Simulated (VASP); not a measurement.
# Sb2Os (Pnnm) in VASP: notebook

The runs below take Sb2Os through single point, with r2SCAN.

Everything below comes from runs of VASP 6.6.1. Logs are shortened: lines on timing, memory, paths and dates and some standing lists are left out, and cuts for length are marked.

## Step 1: The cell of the first run

It takes space group Pnnm (No. 58, orthorhombic). Conventional cell: a = 5.927 Å, b = 6.677 Å, c = 3.221 Å, α = 90.00°, β = 90.00°, γ = 90.00°. Sb (site symmetry m) has 3 Os at 2.63 to 2.66 Å and 3 Sb at 2.86 to 3.22 Å within 3.5 Å. Within 3.5 Å of Os (site symmetry 2/m) lie 6 Sb at 2.63 to 2.66 Å and 2 Os at 3.22 Å.

## Step 2: Single point, r2SCAN

POSCAR reads:

```
Sb2Os
1.0
    5.9271614100      0.0000000000      0.0000000000
    0.0000000000      6.6773449800      0.0000000000
    0.0000000000      0.0000000000      3.2208232700
Sb Os
4 2
Direct
    0.1811759179      0.3588413958      0.0000000000
    0.8188240821      0.6411586042      0.0000000000
    0.6811759179      0.1411586042      0.5000000000
    0.3188240821      0.8588413958      0.5000000000
    0.0000000000      0.0000000000      0.0000000000
    0.5000000000      0.5000000000      0.5000000000
```

INCAR.step1 reads:

```
SYSTEM = Sb2Os
PREC = Accurate
ENCUT = 520
ISMEAR = -1
SIGMA = 0.02
LREAL = .FALSE.
LASPH = .TRUE.
NELM = 60
NBANDS = 27
GGA = PE
ALGO = Normal
EDIFF = 1E-4
LWAVE = .TRUE.
LCHARG = .FALSE.
```

INCAR.step2 reads:

```
SYSTEM = Sb2Os
PREC = Accurate
ENCUT = 520
EDIFF = 1E-6
ISMEAR = -1
SIGMA = 0.02
LREAL = .FALSE.
LASPH = .TRUE.
NELM = 60
ALGO = Normal
ISIF = 2
LWAVE = .FALSE.
LCHARG = .TRUE.
METAGGA = R2SCAN
LMIXTAU = .TRUE.
LELF = .TRUE.
LVHAR = .TRUE.
NBANDS = 27
ISTART = 1
```

KPOINTS reads:

```
Automatic mesh
0
G
  6 4 10
  0 0 0
```

Potentials or basis: VASP PAW PBE potentials, release 64 (Sb, Os).

Started as:

```
$ cat potpaw_PBE.64/Sb/POTCAR potpaw_PBE.64/Os/POTCAR > POTCAR
$ cp INCAR.step1 INCAR
$ mpirun -np 1 vasp_std > vasp.out
$ cp INCAR.step2 INCAR
$ mpirun -np 1 vasp_std > vasp.out
```

OUTCAR:

```text
SYSTEM = Sb2Os
   PREC = Accurate
   ENCUT = 520
   EDIFF = 1E-6
   ISMEAR = -1
   LREAL = .FALSE.
   LASPH = .TRUE.
   NELM = 60
   ISIF = 2
   METAGGA = R2SCAN
   ISTART = 1

 ion  position               nearest neighbor table
   1  0.181  0.359  0.000-   5 2.63   6 2.66   6 2.66   2 2.86   3 3.67   3 3.67   3 3.67   3 3.67

   2  0.819  0.641  0.000-   5 2.63   6 2.66   6 2.66   1 2.86   4 3.67   4 3.67   4 3.67   4 3.67

   3  0.681  0.141  0.500-   6 2.63   5 2.66   5 2.66   4 2.86   1 3.67   1 3.67   1 3.67   1 3.67

   4  0.319  0.859  0.500-   6 2.63   5 2.66   5 2.66   3 2.86   2 3.67   2 3.67   2 3.67   2 3.67

   5  0.000  0.000  0.000-   1 2.63   2 2.63   3 2.66   4 2.66   3 2.66   4 2.66
   6  0.500  0.500  0.500-   3 2.63   4 2.63   1 2.66   2 2.66   1 2.66   2 2.66

  LATTYP: Found a simple orthorhombic cell.
 ALAT       =     3.2208232700
 B/A-ratio  =     1.8402628499
 C/A-ratio  =     2.0731795632

  Lattice vectors:

 A1 = (   0.0000000000,   0.0000000000,   3.2208232700)
 A2 = (   5.9271614100,   0.0000000000,   0.0000000000)
 A3 = (   0.0000000000,   6.6773449800,   0.0000000000)

Analysis of symmetry for initial positions (statically):
=====================================================================
 Subroutine PRICEL returns:
 Original cell was already a primitive cell.

 Routine SETGRP: Setting up the symmetry group for a
 simple orthorhombic supercell.

 Subroutine GETGRP returns: Found  8 space group operations
 (whereof  4 operations were pure point group operations)
 out of a pool of  8 trial point group operations.

The static configuration has the point symmetry C_2h.
 The point group associated with its full space group is D_2h.

Analysis of symmetry for dynamics (positions and initial velocities):
=====================================================================
 Subroutine PRICEL returns:
 Original cell was already a primitive cell.

 Routine SETGRP: Setting up the symmetry group for a
 simple orthorhombic supercell.

 Subroutine GETGRP returns: Found  8 space group operations
 (whereof  4 operations were pure point group operations)
 out of a pool of  8 trial point group operations.

The dynamic configuration has the point symmetry C_2h.
 The point group associated with its full space group is D_2h.

 Subroutine INISYM returns: Found  8 space group operations
 (whereof  4 operations are pure point group operations),
 and found     1 'primitive' translations

----------------------------------------------------------------------------------------

                                     Primitive cell

  volume of cell :     127.4728

  direct lattice vectors                    reciprocal lattice vectors
     5.927161410  0.000000000  0.000000000     0.168714825  0.000000000  0.000000000
     0.000000000  6.677344980  0.000000000     0.000000000  0.149760122  0.000000000
     0.000000000  0.000000000  3.220823270     0.000000000  0.000000000  0.310479625

  length of vectors
     5.927161410  6.677344980  3.220823270     0.168714825  0.149760122  0.310479625

  position of ions in fractional coordinates (direct lattice)
     0.181175918  0.358841396  0.000000000
     0.818824082  0.641158604  0.000000000
     0.681175918  0.141158604  0.500000000
     0.318824082  0.858841396  0.500000000
     0.000000000  0.000000000  0.000000000
     0.500000000  0.500000000  0.500000000

  ion indices of the primitive-cell ions
   primitive index   ion index
                 1           1
                 2           2
                 3           3
                 4           4
                 5           5
                 6           6

----------------------------------------------------------------------------------------

 KPOINTS: Automatic mesh

Automatic generation of k-mesh.
 Grid dimensions read from file:
 generate k-points for:    6    4   10

 Generating k-lattice:

  Cartesian coordinates                     Fractional coordinates (reciprocal lattice)
     0.028119137  0.000000000  0.000000000     0.166666667  0.000000000  0.000000000
     0.000000000  0.037440031  0.000000000     0.000000000  0.250000000  0.000000000
     0.000000000  0.000000000  0.031047962     0.000000000  0.000000000  0.100000000

  Length of vectors
     0.028119137  0.037440031  0.031047962

  Shift w.r.t. Gamma in fractional coordinates (k-lattice)
     0.000000000  0.000000000  0.000000000

 Subroutine IBZKPT returns following result:
 ===========================================

 Found     72 irreducible k-points:

 Following reciprocal coordinates:
            Coordinates               Weight
  0.000000  0.000000  0.000000      1.000000
  0.166667  0.000000  0.000000      2.000000
  0.333333  0.000000  0.000000      2.000000
  0.500000  0.000000  0.000000      1.000000
  0.000000  0.250000  0.000000      2.000000
  0.166667  0.250000  0.000000      4.000000
[... 16 lines left out ...]
  0.333333  0.500000  0.100000      4.000000
  0.500000  0.500000  0.100000      2.000000
 [... further k-points ...]
   k-points           NKPTS =     72   k-points in BZ     NKDIM =     72   number of bands    NBANDS=     27
   number of dos      NEDOS =    301   number of ions     NIONS =      6
   total plane-waves  NPLWV =  57600
   dimension x,y,z NGX =    48 NGY =   50 NGZ =   24
   dimension x,y,z NGXF=    96 NGYF=  100 NGZF=   48
   ions per type =               4   2
   NGX,Y,Z   is equivalent  to a cutoff of  13.46, 12.45, 12.39 a.u.
   NGXF,Y,Z  is equivalent  to a cutoff of  26.93, 24.90, 24.78 a.u.
 SYSTEM =  Sb2Os
   PREC   = accura    normal or accurate (medium, high low for compatibility)
   ISTART =      1    job   : 0-new  1-cont  2-samecut
   ICHARG =      0    charge: 1-file 2-atom 10-const
   ISPIN  =      1    spin polarized calculation?
   LNONCOLLINEAR =      F non collinear calculations
   LSORBIT =      F    spin-orbit coupling
   LASPH  =      T    aspherical Exc in radial PAW
   ENCUT  =  520.0 eV  38.22 Ry    6.18 a.u.  11.02 12.42  5.99*2*pi/ulx,y,z
   NELM   =     60;   NELMIN=  2; NELMDL=  0     # of ELM steps
   EDIFF  = 0.1E-05   stopping-criterion for ELM
   LREAL  =      F    real-space projection
   EDIFFG = 0.1E-04   stopping-criterion for IOM
   NSW    =      0    number of steps for IOM
   IBRION =     -1    ionic relax: 0-MD 1-quasi-New 2-CG
   NFREE  =      0    steps in history (QN), initial steepest desc. (CG)
   ISIF   =      2    stress and relaxation
   ISYM   =      2    0-nonsym 1-usesym 2-fastsym
   POTIM  = 0.5000    time-step for ionic-motion
   TEBEG  =    0.0;   TEEND  =   0.0 temperature during run
   PSTRESS=    0.0 pullay stress
   NELECT =      36.0000    total number of electrons
   NUPDOWN=      -1.0000    fix difference up-down
   EMIN   =  10.00;   EMAX   =-10.00  energy-range for DOS
   EFERMI =   0.00;   METHOD = LEGACY
   ISMEAR =    -1;   SIGMA  =   0.02  broadening in eV -4-tet -1-fermi 0-gaus
   EFERMI_NEDOS =   21; number of points for ismear=-14 and -15
   IALGO  =     38    algorithm
   IMIX   =      4    mixing-type and parameters
     AMIX     =   0.40;   BMIX     =  1.00
     AMIX_MAG =   1.60;   BMIX_MAG =  1.00
  volume/ion in A,a.u.               =      21.25       143.37
  Fermi-wavevector in a.u.,A,eV,Ry     =   1.074080  2.029716 15.696323  1.153647
  Thomas-Fermi vector in A             =   2.209898
   LORBIT       =      0    0 simple, 1 ext, 2 COOP (PROOUT), +10 PAW based schemes
   METAGGA = R2SCAN    functional components
   LHFCALC =     F    Hartree Fock is set to
   AEXX    =    0.0000 exact exchange contribution
   IVDW    =     0    specifies the selected vdW correction
   LEPSILON=     F    determine dielectric tensor
   LRPA    =     F    only Hartree local field effects (RPA)
 non-spin polarized calculation
  energy-cutoff  :      520.00
  volume of cell :      127.47
 maximum number of plane-waves:      3456
 NGX is ok and might be reduce to    48
   NGX = 23   NGY = 25   NGZ = 11

 number of electron      36.0000000 magnetization

 Free energy of the ion-electron system (eV)
  ---------------------------------------------------
  ext. energy  EPLUGINS =         0.00000000
  ---------------------------------------------------
  free energy    TOTEN  =      -209.27277179 eV

  energy without entropy =     -209.27277178  energy(sigma->0) =     -209.27277179

 E-fermi :   8.8701     XC(G=0): -11.9231

 val. band max:        8.5986161202   @ k =   0.5000   0.5000   0.5000
 cond. band min:       9.1461659276   @ k =   0.0000   0.0000   0.3000
 fundamental gap:      0.5475498074
 Fermi energy:         8.8700895291

 k-point     1 :       0.0000    0.0000    0.0000
  band No.  band energies     occupation
      1      -4.5679      2.00000
      2      -2.2317      2.00000
      3      -1.0998      2.00000
      4      -0.6592      2.00000
      5       1.8028      2.00000
      6       2.9332      2.00000
[... 19 lines left out ...]
     26      15.9500      0.00000
     27      16.2875      0.00000

 k-point     2 :       0.1667    0.0000    0.0000
  band No.  band energies     occupation
      1      -4.4335      2.00000
      2      -2.2327      2.00000
      3      -1.1784      2.00000
      4      -1.1162      2.00000
      5       2.4475      2.00000
      6       2.9167      2.00000
[... 19 lines left out ...]
     26      15.5783      0.00000
     27      15.7822      0.00000

 k-point     3 :       0.3333    0.0000    0.0000
  band No.  band energies     occupation
      1      -4.0363      2.00000
      2      -2.6309      2.00000
      3      -1.5447      2.00000
      4      -1.1951      2.00000
      5       2.4658      2.00000
      6       2.8148      2.00000
[... 594 lines left out ...]
      1      -3.0719      2.00000
      2      -3.0719      2.00000
      3      -1.6904      2.00000
      4      -1.6904      2.00000
      5       3.2450      2.00000
      6       3.2450      2.00000
[... 19 lines left out ...]
     26      13.7445      0.00000
     27      15.3700      0.00000

 k-point    24 :       0.5000    0.5000    0.1000
  band No.  band energies     occupation
      1      -2.6764      2.00000
      2      -2.6764      2.00000
      3      -2.2352      2.00000
      4      -2.2352      2.00000
      5       3.3330      2.00000
      6       3.3330      2.00000
[... 19 lines left out ...]
     26      13.5669      0.00000
     27      16.1023      0.00000

 [... further k-points ...]
[... 5 lines left out ...]
  --------------------------------------------------------------------------------------
  -------------------------------------------------------------------------------------
  Total        2.5691516      2.5880539      1.9512300      0.0000000      0.0000000      0.0000000
  in kB       32.2911004     32.5286800     24.5245807      0.0000000      0.0000000      0.0000000
  external PRESSURE =      29.7814537 kB  Pullay stress =       0.0000000 kB

 VOLUME and BASIS-vectors are now :
 -----------------------------------------------------------------------------
  energy-cutoff  :      520.00
  volume of cell :      127.47
      direct lattice vectors                 reciprocal lattice vectors
     5.927161410  0.000000000  0.000000000     0.168714825  0.000000000  0.000000000
     0.000000000  6.677344980  0.000000000     0.000000000  0.149760122  0.000000000
     0.000000000  0.000000000  3.220823270     0.000000000  0.000000000  0.310479625

 POSITION                                       TOTAL-FORCE (eV/Angst)
 -----------------------------------------------------------------------------------
      1.07386      2.39611      0.00000         0.011788     -0.033863      0.000000
      4.85330      4.28124      0.00000        -0.011788      0.033863     -0.000000
      4.03744      0.94256      1.61041         0.011788      0.033863      0.000000
      1.88972      5.73478      1.61041        -0.011788     -0.033863     -0.000000
      0.00000      0.00000      0.00000         0.000000     -0.000000      0.000000
      2.96358      3.33867      1.61041         0.000000     -0.000000      0.000000
 -----------------------------------------------------------------------------------
    total drift:                                0.000000     -0.000000     -0.000000

  FREE ENERGIE OF THE ION-ELECTRON SYSTEM (eV)
  ---------------------------------------------------
  free  energy   TOTEN  =      -209.2727717934 eV

  energy  without entropy=     -209.2727717808  energy(sigma->0) =     -209.27277179
```

Run time: 21 min. Hardware: 1 thread of Oxide Virtual Turin-like, shared host; peak memory 0.36 GiB.

What came out:

```
Free energy            : -209.2728 eV
Pressure               : 3.0 GPa
Largest force          : 0.036 eV/Å
Band gap on the k mesh : 0.55 eV (least direct gap 1.03 eV)
```

Forces in eV/Å, atoms in the order of the input:
```
Sb   0.012 -0.034  0.000
Sb  -0.012  0.034  0.000
Sb   0.012  0.034  0.000
Sb  -0.012 -0.034  0.000
Os   0.000  0.000  0.000
Os   0.000  0.000  0.000
```

Levels at points of the mesh, in eV from the valence-band top:
```tsv
k point	band 15	band 16	band 17	band 18	band 19	band 20	band 21	band 22
(0.00, 0.00, 0.00)	-1.20	-0.59	-0.54	-0.41	2.24	2.80	3.81	4.31
(0.50, 0.00, 0.00)	-0.79	-0.79	-0.69	-0.69	3.37	3.37	4.39	4.39
(0.00, 0.50, 0.00)	-0.74	-0.74	-0.43	-0.43	2.87	2.87	3.45	3.45
(0.50, 0.50, 0.00)	-0.95	-0.95	-0.56	-0.56	2.03	2.03	4.51	4.51
(0.00, 0.00, 0.50)	-1.45	-1.45	-0.65	-0.65	1.26	1.26	2.34	2.34
(0.50, 0.00, 0.50)	-1.74	-1.74	-0.86	-0.86	1.60	1.60	2.81	2.81
(0.00, 0.50, 0.50)	-1.80	-1.80	-0.42	-0.42	1.27	1.27	1.73	1.73
(0.50, 0.50, 0.50)	-1.65	-1.65	0.00	0.00	1.33	1.33	2.74	2.74
```

Caveat: the PAW data sets were made with another functional, which shifts forces and pressure a little; spin-orbit coupling is left out, which moves the levels of the heavy elements. r2SCAN opens gaps a little over a GGA but as a rule still falls short of measured ones.

## Step 3: Single point, r2SCAN

This run uses another cell than the first one, of 21.68 Å³/atom.

POSCAR reads:

```
Sb2Os
1.0
    5.9672110200      0.0000000000      0.0000000000
    0.0000000000      6.7224635400      0.0000000000
    0.0000000000      0.0000000000      3.2425862500
Sb Os
4 2
Direct
    0.1819715600      0.3588544900      0.0000000000
    0.8180284400      0.6411455100      0.0000000000
    0.6819715600      0.1411455100      0.5000000000
    0.3180284400      0.8588544900      0.5000000000
    0.0000000000      0.0000000000      0.0000000000
    0.5000000000      0.5000000000      0.5000000000
```

INCAR.step1 reads:

```
SYSTEM = Sb2Os
ALGO     = Normal         ! electronic algorithm
EDIFF    = 1E-4           ! SCF threshold, eV
ENCUT    = 520            ! plane-wave cutoff, eV
GGA      = PE             ! functional
ISMEAR   = -1             ! smearing method
LASPH    = .TRUE.         ! aspherical terms in the spheres
LCHARG   = .FALSE.        ! write CHGCAR
LREAL    = .FALSE.        ! projectors in reciprocal space
LWAVE    = .TRUE.         ! write WAVECAR
NBANDS   = 27             ! bands
NELM     = 80             ! most SCF steps
PREC     = Accurate       ! precision mode
SIGMA    = 0.02           ! smearing width, eV
```

INCAR.step2 reads:

```
SYSTEM = Sb2Os
ALGO     = Normal         ! electronic algorithm
EDIFF    = 1E-7           ! SCF threshold, eV
ENCUT    = 520            ! plane-wave cutoff, eV
ISIF     = 2              ! what is computed and relaxed
ISMEAR   = -1             ! smearing method
ISTART   = 1            
LASPH    = .TRUE.         ! aspherical terms in the spheres
LCHARG   = .TRUE.         ! write CHGCAR
LELF     = .TRUE.         ! ELF
LMIXTAU  = .TRUE.       
LREAL    = .FALSE.        ! projectors in reciprocal space
LVHAR    = .TRUE.       
LWAVE    = .FALSE.        ! write WAVECAR
METAGGA  = R2SCAN         ! meta-GGA
NBANDS   = 27             ! bands
NELM     = 80             ! most SCF steps
PREC     = Accurate       ! precision mode
SIGMA    = 0.02           ! smearing width, eV
```

KPOINTS reads:

```
k-points
0
G
  6 4 10
  0 0 0
```

Potentials or basis: VASP PAW PBE potentials, release 64 (Sb, Os).

Started as:

```
$ cat potpaw_PBE.64/Sb/POTCAR potpaw_PBE.64/Os/POTCAR > POTCAR
$ cp INCAR.step1 INCAR
$ mpirun -np 1 vasp_std > vasp.out
$ cp INCAR.step2 INCAR
$ mpirun -np 1 vasp_std > vasp.out
```

It took 20 min on 1 thread of Oxide Virtual Turin-like, shared host; peak memory 0.36 GiB.

Results (log left out):

```
Free energy            : -209.2964 eV
Pressure               : -0.1 GPa
Largest force          : 0.030 eV/Å
Band gap on the k mesh : 0.54 eV (least direct gap 1.00 eV)
```

Forces in eV/Å, atoms in the order of the input:
```
Sb   0.007 -0.029  0.000
Sb  -0.007  0.029  0.000
Sb   0.007  0.029  0.000
Sb  -0.007 -0.029  0.000
Os   0.000  0.000  0.000
Os   0.000  0.000  0.000
```

Levels at points of the mesh, in eV from the valence-band top:
| k point | band 15 | band 16 | band 17 | band 18 | band 19 | band 20 | band 21 | band 22 |
| --- | --- | --- | --- | --- | --- | --- | --- | --- |
| (0.00, 0.00, 0.00) | -1.16 | -0.58 | -0.53 | -0.39 | 2.20 | 2.71 | 3.72 | 4.19 |
| (0.50, 0.00, 0.00) | -0.78 | -0.78 | -0.68 | -0.68 | 3.29 | 3.29 | 4.30 | 4.30 |
| (0.00, 0.50, 0.00) | -0.72 | -0.72 | -0.41 | -0.41 | 2.79 | 2.79 | 3.37 | 3.37 |
| (0.50, 0.50, 0.00) | -0.94 | -0.94 | -0.55 | -0.55 | 1.94 | 1.94 | 4.39 | 4.39 |
| (0.00, 0.00, 0.50) | -1.43 | -1.43 | -0.63 | -0.63 | 1.23 | 1.23 | 2.28 | 2.28 |
| (0.50, 0.00, 0.50) | -1.69 | -1.69 | -0.84 | -0.84 | 1.53 | 1.53 | 2.74 | 2.74 |
| (0.00, 0.50, 0.50) | -1.74 | -1.74 | -0.43 | -0.43 | 1.23 | 1.23 | 1.65 | 1.65 |
| (0.50, 0.50, 0.50) | -1.61 | -1.61 | 0.00 | 0.00 | 1.27 | 1.27 | 2.70 | 2.70 |

Caveat: the PAW data sets were made with another functional, which shifts forces and pressure a little; spin-orbit coupling is left out, which moves the levels of the heavy elements. A k mesh can miss the band edges.
